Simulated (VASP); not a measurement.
# LiMg3 (Fm-3m) in VASP: notebook

Aim: see how the results for LiMg3 move with the level of theory and the settings. Levels: PBEsol, BLYP+D3(BJ), PBEsol+D3(BJ). Tasks: relaxation of cell and atoms.

Program: VASP 6.6.1. These are calculated values, not measurements. Logs are shortened: lines on timing, memory, paths and dates and some standing lists are left out, and cuts for length are marked.

### 1 The cell of the first run

Symmetry: Fm-3m, No. 225, cubic system. The conventional cell has a = 6.967 Å, b = 6.967 Å, c = 6.967 Å, α = 90.00°, β = 90.00°, γ = 90.00°. Within 4.0 Å of Li (site symmetry m-3m) lie 14 Mg at 3.02 to 3.48 Å. Mg (site symmetry m-3m) has 8 Mg at 3.02 Å and 6 Li at 3.48 Å within 4.0 Å. Mg (site symmetry -43m) has 4 Li at 3.02 Å and 10 Mg at 3.02 to 3.48 Å within 4.0 Å.

### 2 Relaxation of cell and atoms, PBEsol

Input file INCAR:

```
SYSTEM = LiMg3
PREC = Accurate
ENCUT = 600
EDIFF = 1E-6
ISMEAR = 0
SIGMA = 0.05
LREAL = .False.
LASPH = .True.
NELM = 60
ALGO = Normal
ISIF = 3
LWAVE = .False.
LCHARG = .False.
GGA = PS
IBRION = 2
NSW = 80
EDIFFG = -0.005
```

Input file KPOINTS:

```
regular mesh
0
Gamma
  6 6 6
  0 0 0
```

Input file POSCAR:

```
LiMg3
1.0
    0.0000000000      3.4836850000      3.4836850000
    3.4836850000      0.0000000000      3.4836850000
    3.4836850000      3.4836850000      0.0000000000
Li Mg
1 3
Direct
    0.5000000000      0.5000000000      0.5000000000
    0.0000000000      0.0000000000      0.0000000000
    0.2500000000      0.2500000000      0.2500000000
    0.7500000000      0.7500000000      0.7500000000
```

Potentials or basis: VASP PAW PBE potentials, release 64 (Li_sv, Mg).

On the command line:

```bash
$ cat potpaw_PBE.64/Li_sv/POTCAR potpaw_PBE.64/Mg/POTCAR > POTCAR
$ mpirun -np 1 vasp_std > vasp.out
```

OUTCAR:

```text
SYSTEM = LiMg3
   PREC = Accurate
   ENCUT = 600
   EDIFF = 1E-6
   ISMEAR = 0
   LREAL = .False.
   LASPH = .True.
   NELM = 60
   ISIF = 3
   GGA = PS
   IBRION = 2
   NSW = 80
   EDIFFG = -0.005

 ion  position               nearest neighbor table
   1  0.500  0.500  0.500-   3 3.02   3 3.02   3 3.02   3 3.02   4 3.02   4 3.02   4 3.02   4 3.02

   2  0.000  0.000  0.000-   4 3.02   4 3.02   4 3.02   3 3.02   4 3.02   3 3.02   3 3.02   3 3.02

   3  0.250  0.250  0.250-   2 3.02   2 3.02   2 3.02   1 3.02   2 3.02   1 3.02   1 3.02   1 3.02
                             4 3.48   4 3.48   4 3.48   4 3.48   4 3.48   4 3.48
   4  0.750  0.750  0.750-   1 3.02   1 3.02   1 3.02   1 3.02   2 3.02   2 3.02   2 3.02   2 3.02
                             3 3.48   3 3.48   3 3.48   3 3.48   3 3.48   3 3.48

  LATTYP: Found a face centered cubic cell.
 ALAT       =     6.9673700000

  Lattice vectors:

 A1 = (   0.0000000000,   3.4836850000,   3.4836850000)
 A2 = (   3.4836850000,   0.0000000000,   3.4836850000)
 A3 = (   3.4836850000,   3.4836850000,   0.0000000000)

Analysis of symmetry for initial positions (statically):
=====================================================================
 Subroutine PRICEL returns:
 Original cell was already a primitive cell.

 Routine SETGRP: Setting up the symmetry group for a
 face centered cubic supercell.

 Subroutine GETGRP returns: Found 48 space group operations
 (whereof 48 operations were pure point group operations)
 out of a pool of 48 trial point group operations.

The static configuration has the point symmetry O_h .

Analysis of symmetry for dynamics (positions and initial velocities):
=====================================================================
 Subroutine PRICEL returns:
 Original cell was already a primitive cell.

 Routine SETGRP: Setting up the symmetry group for a
 face centered cubic supercell.

 Subroutine GETGRP returns: Found 48 space group operations
 (whereof 48 operations were pure point group operations)
 out of a pool of 48 trial point group operations.

The dynamic configuration has the point symmetry O_h .

 Subroutine INISYM returns: Found 48 space group operations
 (whereof 48 operations are pure point group operations),
 and found     1 'primitive' translations

----------------------------------------------------------------------------------------

                                     Primitive cell

  volume of cell :      84.5564

  direct lattice vectors                    reciprocal lattice vectors
     0.000000000  3.483685000  3.483685000    -0.143526180  0.143526180  0.143526180
     3.483685000  0.000000000  3.483685000     0.143526180 -0.143526180  0.143526180
     3.483685000  3.483685000  0.000000000     0.143526180  0.143526180 -0.143526180

  length of vectors
     4.926674574  4.926674574  4.926674574     0.248594636  0.248594636  0.248594636

  position of ions in fractional coordinates (direct lattice)
     0.500000000  0.500000000  0.500000000
     0.000000000  0.000000000  0.000000000
     0.250000000  0.250000000  0.250000000
     0.750000000  0.750000000  0.750000000

  ion indices of the primitive-cell ions
   primitive index   ion index
                 1           1
                 2           2
                 3           3
                 4           4

----------------------------------------------------------------------------------------

 KPOINTS: regular mesh

Automatic generation of k-mesh.
 Grid dimensions read from file:
 generate k-points for:    6    6    6

 Generating k-lattice:

  Cartesian coordinates                     Fractional coordinates (reciprocal lattice)
    -0.023921030  0.023921030  0.023921030     0.166666667  0.000000000  0.000000000
     0.023921030 -0.023921030  0.023921030     0.000000000  0.166666667  0.000000000
     0.023921030  0.023921030 -0.023921030     0.000000000  0.000000000  0.166666667

  Length of vectors
     0.041432439  0.041432439  0.041432439

  Shift w.r.t. Gamma in fractional coordinates (k-lattice)
     0.000000000  0.000000000  0.000000000

 Subroutine IBZKPT returns following result:
 ===========================================

 Found     16 irreducible k-points:

 Following reciprocal coordinates:
            Coordinates               Weight
  0.000000  0.000000  0.000000      1.000000
  0.166667  0.000000  0.000000      8.000000
  0.333333  0.000000  0.000000      8.000000
  0.500000  0.000000  0.000000      4.000000
  0.166667  0.166667  0.000000      6.000000
  0.333333  0.166667  0.000000     24.000000
[... 8 lines left out ...]
 -0.333333  0.333333  0.166667     24.000000
 -0.333333  0.500000  0.166667     12.000000
   k-points           NKPTS =     16   k-points in BZ     NKDIM =     16   number of bands    NBANDS=      8
   number of dos      NEDOS =    301   number of ions     NIONS =      4
   total plane-waves  NPLWV =  64000
   dimension x,y,z NGX =    40 NGY =   40 NGZ =   40
   dimension x,y,z NGXF=    80 NGYF=   80 NGZF=   80
   ions per type =               1   3
   NGX,Y,Z   is equivalent  to a cutoff of  13.50, 13.50, 13.50 a.u.
   NGXF,Y,Z  is equivalent  to a cutoff of  27.00, 27.00, 27.00 a.u.
 SYSTEM =  LiMg3
   PREC   = accura    normal or accurate (medium, high low for compatibility)
   ISTART =      0    job   : 0-new  1-cont  2-samecut
   ICHARG =      2    charge: 1-file 2-atom 10-const
   ISPIN  =      1    spin polarized calculation?
   LNONCOLLINEAR =      F non collinear calculations
   LSORBIT =      F    spin-orbit coupling
   LASPH  =      T    aspherical Exc in radial PAW
   ENCUT  =  600.0 eV  44.10 Ry    6.64 a.u.   9.84  9.84  9.84*2*pi/ulx,y,z
   NELM   =     60;   NELMIN=  2; NELMDL= -5     # of ELM steps
   EDIFF  = 0.1E-05   stopping-criterion for ELM
   LREAL  =      F    real-space projection
   EDIFFG = -.5E-02   stopping-criterion for IOM
   NSW    =     80    number of steps for IOM
   IBRION =      2    ionic relax: 0-MD 1-quasi-New 2-CG
   NFREE  =      1    steps in history (QN), initial steepest desc. (CG)
   ISIF   =      3    stress and relaxation
   ISYM   =      2    0-nonsym 1-usesym 2-fastsym
   POTIM  = 0.5000    time-step for ionic-motion
   TEBEG  =    0.0;   TEEND  =   0.0 temperature during run
   PSTRESS=    0.0 pullay stress
   NELECT =       9.0000    total number of electrons
   NUPDOWN=      -1.0000    fix difference up-down
   EMIN   =  10.00;   EMAX   =-10.00  energy-range for DOS
   EFERMI =   0.00;   METHOD = LEGACY
   ISMEAR =     0;   SIGMA  =   0.05  broadening in eV -4-tet -1-fermi 0-gaus
   EFERMI_NEDOS =   21; number of points for ismear=-14 and -15
   IALGO  =     38    algorithm
   IMIX   =      4    mixing-type and parameters
     AMIX     =   0.40;   BMIX     =  1.00
     AMIX_MAG =   1.60;   BMIX_MAG =  1.00
  volume/ion in A,a.u.               =      21.14       142.65
  Fermi-wavevector in a.u.,A,eV,Ry     =   0.775842  1.466129  8.189772  0.601931
  Thomas-Fermi vector in A             =   1.878195
   LORBIT       =      0    0 simple, 1 ext, 2 COOP (PROOUT), +10 PAW based schemes
   GGA     = PS    functional components
   LHFCALC =     F    Hartree Fock is set to
   AEXX    =    0.0000 exact exchange contribution
   IVDW    =     0    specifies the selected vdW correction
   LEPSILON=     F    determine dielectric tensor
   LRPA    =     F    only Hartree local field effects (RPA)
 conjugate gradient relaxation of ions
 non-spin polarized calculation
 Gauss-broadening in eV      SIGMA  =   0.05
  energy-cutoff  :      600.00
  volume of cell :       84.56
 maximum number of plane-waves:      2838
   NGX = 19   NGY = 19   NGZ = 19

--------------------------------------- Ionic step        1  -------------------------------------------

 number of electron       9.0000005 magnetization

 Free energy of the ion-electron system (eV)
  ---------------------------------------------------
  ext. energy  EPLUGINS =         0.00000000
  ---------------------------------------------------
  free energy    TOTEN  =        -7.25203519 eV

  energy without entropy =       -7.25004555  energy(sigma->0) =       -7.25104037

------------------------ aborting loop because EDIFF is reached ----------------------------------------

  FORCE on cell =-STRESS in cart. coord.  units (eV):
  Direction    XX          YY          ZZ          XY          YZ          ZX
  --------------------------------------------------------------------------------------
  -------------------------------------------------------------------------------------
  Total        0.0941472      0.0941472      0.0941472      0.0000000      0.0000000     -0.0000000
  in kB        1.7839036      1.7839036      1.7839036      0.0000000      0.0000000     -0.0000000
  external PRESSURE =       1.7839036 kB  Pullay stress =       0.0000000 kB

 VOLUME and BASIS-vectors are now :
 -----------------------------------------------------------------------------
  energy-cutoff  :      600.00
  volume of cell :       84.56
      direct lattice vectors                 reciprocal lattice vectors
     0.000000000  3.483685000  3.483685000    -0.143526180  0.143526180  0.143526180
     3.483685000  0.000000000  3.483685000     0.143526180 -0.143526180  0.143526180
     3.483685000  3.483685000  0.000000000     0.143526180  0.143526180 -0.143526180
[... 39 lines left out ...]
 POSITION                                       TOTAL-FORCE (eV/Angst)
 -----------------------------------------------------------------------------------
      3.48764      3.48764      3.48764         0.000000     -0.000000      0.000000
      0.00000      0.00000      0.00000         0.000000     -0.000000      0.000000
      1.74382      1.74382      1.74382        -0.000000      0.000000      0.000000
      5.23146      5.23146      5.23146        -0.000000      0.000000     -0.000000
 -----------------------------------------------------------------------------------
    total drift:                                0.000000     -0.000000      0.000000

  FREE ENERGIE OF THE ION-ELECTRON SYSTEM (eV)
  ---------------------------------------------------
  free  energy   TOTEN  =        -7.2522522954 eV

  energy  without entropy=       -7.2502674139  energy(sigma->0) =       -7.25125985

--------------------------------------- Ionic step        3  -------------------------------------------

 number of electron       9.0000004 magnetization

 Free energy of the ion-electron system (eV)
  ---------------------------------------------------
  ext. energy  EPLUGINS =         0.00000000
  ---------------------------------------------------
  free energy    TOTEN  =        -7.25228563 eV

  energy without entropy =       -7.25030309  energy(sigma->0) =       -7.25129436

 E-fermi :   2.3832     XC(G=0):  -8.3555

 val. band max:        2.2592161121   @ k =   0.3333   0.3333   0.0000
 cond. band min:       2.4174943900   @ k =   0.3333   0.1667   0.0000
 fundamental gap:      0.1582782779
 Fermi energy:         2.3831560056

 k-point     1 :       0.0000    0.0000    0.0000
  band No.  band energies     occupation
      1     -43.4562      2.00000
      2      -4.1208      2.00000
      3       4.0239      0.00000
      4       4.0239      0.00000
      5       4.0239      0.00000
      6       4.1188      0.00000
      7       4.1188      0.00000
      8       4.1188      0.00000

 k-point     2 :       0.1667    0.0000    0.0000
  band No.  band energies     occupation
      1     -43.4564      2.00000
      2      -3.8792      2.00000
      3       1.8585      2.00000
      4       3.3566      0.00000
      5       3.3566      0.00000
      6       4.8254      0.00000
      7       5.1826      0.00000
      8       5.1826      0.00000
[... 174 lines left out ...]
 POSITION                                       TOTAL-FORCE (eV/Angst)
 -----------------------------------------------------------------------------------
      3.48992      3.48992      3.48992         0.000000      0.000000      0.000000
      0.00000      0.00000      0.00000         0.000000      0.000000      0.000000
      1.74496      1.74496      1.74496        -0.000000     -0.000000     -0.000000
      5.23488      5.23488      5.23488         0.000000      0.000000      0.000000
 -----------------------------------------------------------------------------------
    total drift:                                0.000000     -0.000000      0.000000

  FREE ENERGIE OF THE ION-ELECTRON SYSTEM (eV)
  ---------------------------------------------------
  free  energy   TOTEN  =        -7.2522856328 eV

  energy  without entropy=       -7.2503030884  energy(sigma->0) =       -7.25129436

 reached required accuracy - stopping structural energy minimisation
```

It took 29 s on 1 thread of Intel Xeon Platinum 8259CL at 2.50GHz (Skylake/Cascade Lake), shared host; peak memory 0.24 GiB.

Results:

* Free energy: -7.2523 eV
* Relaxed volume: 21.25 Å³/atom
* Relaxed cell: a = 4.935 Å, b = 4.935 Å, c = 4.935 Å, α = 60.00°, β = 60.00°, γ = 60.00°
* Space group after relaxing (to 0.1 Å): Fm-3m (No. 225)
* Energy gained by relaxing: 0.1 meV/atom
* Ionic steps: 3
* Pressure after relaxing: 0.0 GPa
* Band gap on the k mesh: zero (an odd number of electrons rules out a gap without spin polarisation)

The path:
```
step  energy change (eV)  largest force (eV/Å)  pressure (GPa)  volume (Å³)
   1              0.0000                0.0000            0.18        84.56
   2             -0.0002                0.0000            0.06        84.84
   3             -0.0003                0.0000            0.00        85.01
```

Final structure:
```
CELL_PARAMETERS angstrom
0.00000 3.48992 3.48992
3.48992 0.00000 3.48992
3.48992 3.48992 0.00000
ATOMIC_POSITIONS crystal
Li 0.50000 0.50000 0.50000
Mg 0.00000 0.00000 0.00000
Mg 0.25000 0.25000 0.25000
Mg 0.75000 0.75000 0.75000
```

Caveat: the cutoff is under 1.25 times the usual one of these potentials, so pressure, stress and relaxed cells hold a basis-set (Pulay) error; the PAW data sets were made with another functional, which shifts forces and pressure a little.

### 3 Relaxation of cell and atoms, BLYP+D3(BJ)

Input file INCAR:

```
SYSTEM = LiMg3
  AGGAC = 1.0
  AGGAX = 1.0
  ALDAC = 0.0
  ALDAX = 1.0
  ALGO = Normal
  EDIFF = 1E-6
  EDIFFG = -0.005
  ENCUT = 600
  GGA = B5
  IBRION = 2
  ISIF = 3
  ISMEAR = 0
  IVDW = 12
  LASPH = .TRUE.
  LCHARG = .FALSE.
  LREAL = .FALSE.
  LWAVE = .FALSE.
  NELM = 60
  NSW = 80
  PREC = Accurate
  SIGMA = 0.05
  VDW_A1 = 0.4298
  VDW_A2 = 4.2359
  VDW_S6 = 1.0
  VDW_S8 = 2.6996
```

Input file KPOINTS:

```
k-points
0
G
  6 6 6
  0 0 0
```

POSCAR is that of step 2.

Potentials or basis: VASP PAW PBE potentials, release 64 (Li_sv, Mg).

On the command line:

```bash
$ cat potpaw_PBE.64/Li_sv/POTCAR potpaw_PBE.64/Mg/POTCAR > POTCAR
$ mpirun -np 1 vasp_std > vasp.out
```

It took 2.1 min on 1 thread of Intel Xeon Platinum 8259CL at 2.50GHz (Skylake/Cascade Lake), shared host; peak memory 0.26 GiB.

It converged, with:

| Quantity | Value |
| --- | --- |
| Free energy | -6.4902 eV |
| Relaxed volume | 19.00 Å³/atom |
| Relaxed cell | a = 4.755 Å, b = 4.755 Å, c = 4.755 Å, α = 60.00°, β = 60.00°, γ = 60.00° |
| Space group after relaxing (to 0.1 Å) | Fm-3m (No. 225) |
| Energy gained by relaxing | 23.2 meV/atom |
| Ionic steps | 4 |
| Pressure after relaxing | 0.0 GPa |
| Band gap on the k mesh | zero (an odd number of electrons rules out a gap without spin polarisation) |
| Dispersion energy per atom | -0.675 eV |

Step by step:
```tsv
step	energy change (eV)	largest force (eV/Å)	pressure (GPa)	volume (Å³)
1	0.0000	0.0000	-3.21	84.56
2	-0.0761	0.0000	-1.51	79.47
3	-0.0927	0.0000	-0.07	76.17
4	-0.0928	0.0000	0.01	76.01
```

Final structure:
```yaml
crystal:
  lattice:
    - [0.00000, 3.36209, 3.36209]
    - [3.36209, 0.00000, 3.36209]
    - [3.36209, 3.36209, 0.00000]
  atoms:
    - { symbol: Li, position: [0.50000, 0.50000, 0.50000] }
    - { symbol: Mg, position: [0.00000, 0.00000, 0.00000] }
    - { symbol: Mg, position: [0.25000, 0.25000, 0.25000] }
    - { symbol: Mg, position: [0.75000, 0.75000, 0.75000] }
```

Levels at points of the mesh, in eV from the Fermi level:
```tsv
k point	band 2	band 3	band 4	band 5	band 6	band 7
(0.00, 0.00, 0.00)	-6.95	1.69	1.69	1.69	1.82	1.82
(0.50, 0.00, 0.00)	-4.97	-4.20	0.96	0.96	1.04	1.04
(0.50, 0.50, 0.00)	-4.11	-3.62	-1.28	-1.28	-0.44	0.72
```

Caveat: the cutoff is under 1.25 times the usual one of these potentials, so pressure, stress and relaxed cells hold a basis-set (Pulay) error; the PAW data sets were made with another functional, which shifts forces and pressure a little.

### 4 Relaxation of cell and atoms, PBEsol+D3(BJ)

Input file INCAR:

```
SYSTEM = LiMg3
PREC = Accurate
ENCUT = 600
EDIFF = 1E-7
ISMEAR = 0
SIGMA = 0.05
LREAL = .FALSE.
LASPH = .TRUE.
NELM = 100
ALGO = Normal
ISIF = 3
LWAVE = .FALSE.
LCHARG = .FALSE.
GGA = PS
IVDW = 12
IBRION = 2
NSW = 80
EDIFFG = -0.005
```

Input file KPOINTS:

```
Automatic mesh
0
G
  6 6 6
  0 0 0
```

POSCAR is that of step 3.

On the command line:

```bash
$ cat potpaw_PBE.64/Li_sv/POTCAR potpaw_PBE.64/Mg/POTCAR > POTCAR
$ mpirun -np 1 vasp_std > vasp.out
```

It took 44 s on 1 thread of Intel Xeon Platinum 8259CL at 2.50GHz (Skylake/Cascade Lake), shared host; peak memory 0.25 GiB.

The run converged. Its results:

```
Free energy                           : -8.2519 eV
Relaxed volume                        : 20.06 Å³/atom
Relaxed cell                          : a = 4.841 Å, b = 4.841 Å, c = 4.841 Å, α = 60.00°, β = 60.00°, γ = 60.00°
Space group after relaxing (to 0.1 Å) : Fm-3m (No. 225)
Energy gained by relaxing             : 6.3 meV/atom
Ionic steps                           : 3
Pressure after relaxing               : 0.0 GPa
Band gap on the k mesh                : zero (an odd number of electrons rules out a gap without spin polarisation)
Dispersion energy per atom            : -0.257 eV
```

The path:
```
step  energy change (eV)  largest force (eV/Å)  pressure (GPa)  volume (Å³)
   1              0.0000                0.0000           -1.76        84.56
   2             -0.0217                0.0000           -0.69        81.75
   3             -0.0252                0.0000           -0.04        80.24
```

Final structure:
```
Li Mg
1.0
     0.00000    3.42340    3.42340
     3.42340    0.00000    3.42340
     3.42340    3.42340    0.00000
Li Mg
1 3
Direct
  0.50000 0.50000 0.50000
  0.00000 0.00000 0.00000
  0.25000 0.25000 0.25000
  0.75000 0.75000 0.75000
```

Levels at points of the mesh, in eV from the Fermi level:
```csv
k point,band 2,band 3,band 4,band 5,band 6,band 7
"(0.00, 0.00, 0.00)",-6.74,1.64,1.64,1.64,1.77,1.77
"(0.50, 0.00, 0.00)",-4.80,-4.09,0.94,0.94,1.00,1.00
"(0.50, 0.50, 0.00)",-3.97,-3.52,-1.25,-1.25,-0.41,0.64
```

Caveat: the cutoff is under 1.25 times the usual one of these potentials, so pressure, stress and relaxed cells hold a basis-set (Pulay) error; the PAW data sets were made with another functional, which shifts forces and pressure a little.

### 5 Summary

| level | gap on the mesh (eV) | pressure (GPa) | relaxed volume (Å³/atom) |
| --- | --- | --- | --- |
| PBEsol | none | 0.0 | 21.25 |
| BLYP+D3(BJ) | none | 0.0 | 19.00 |
| PBEsol+D3(BJ) | none | 0.0 | 20.06 |

Alike in all rows: task relaxation of cell and atoms; potentials or basis VASP PAW PBE potentials, release 64 (Li_sv, Mg); no spin polarisation; cell relaxed; k mesh 6 × 6 × 6; cutoff (eV) 600; smearing gaussian 0.05 eV.

Caveats: the cutoff is under 1.25 times the usual one of these potentials, so pressure, stress and relaxed cells hold a basis-set (Pulay) error; the PAW data sets were made with another functional, which shifts forces and pressure a little.

Total energies depend on the potentials used, so only differences within one code and one set of settings carry meaning.

The gap in the log of VASP goes by the Fermi energy; the results here count the filled bands.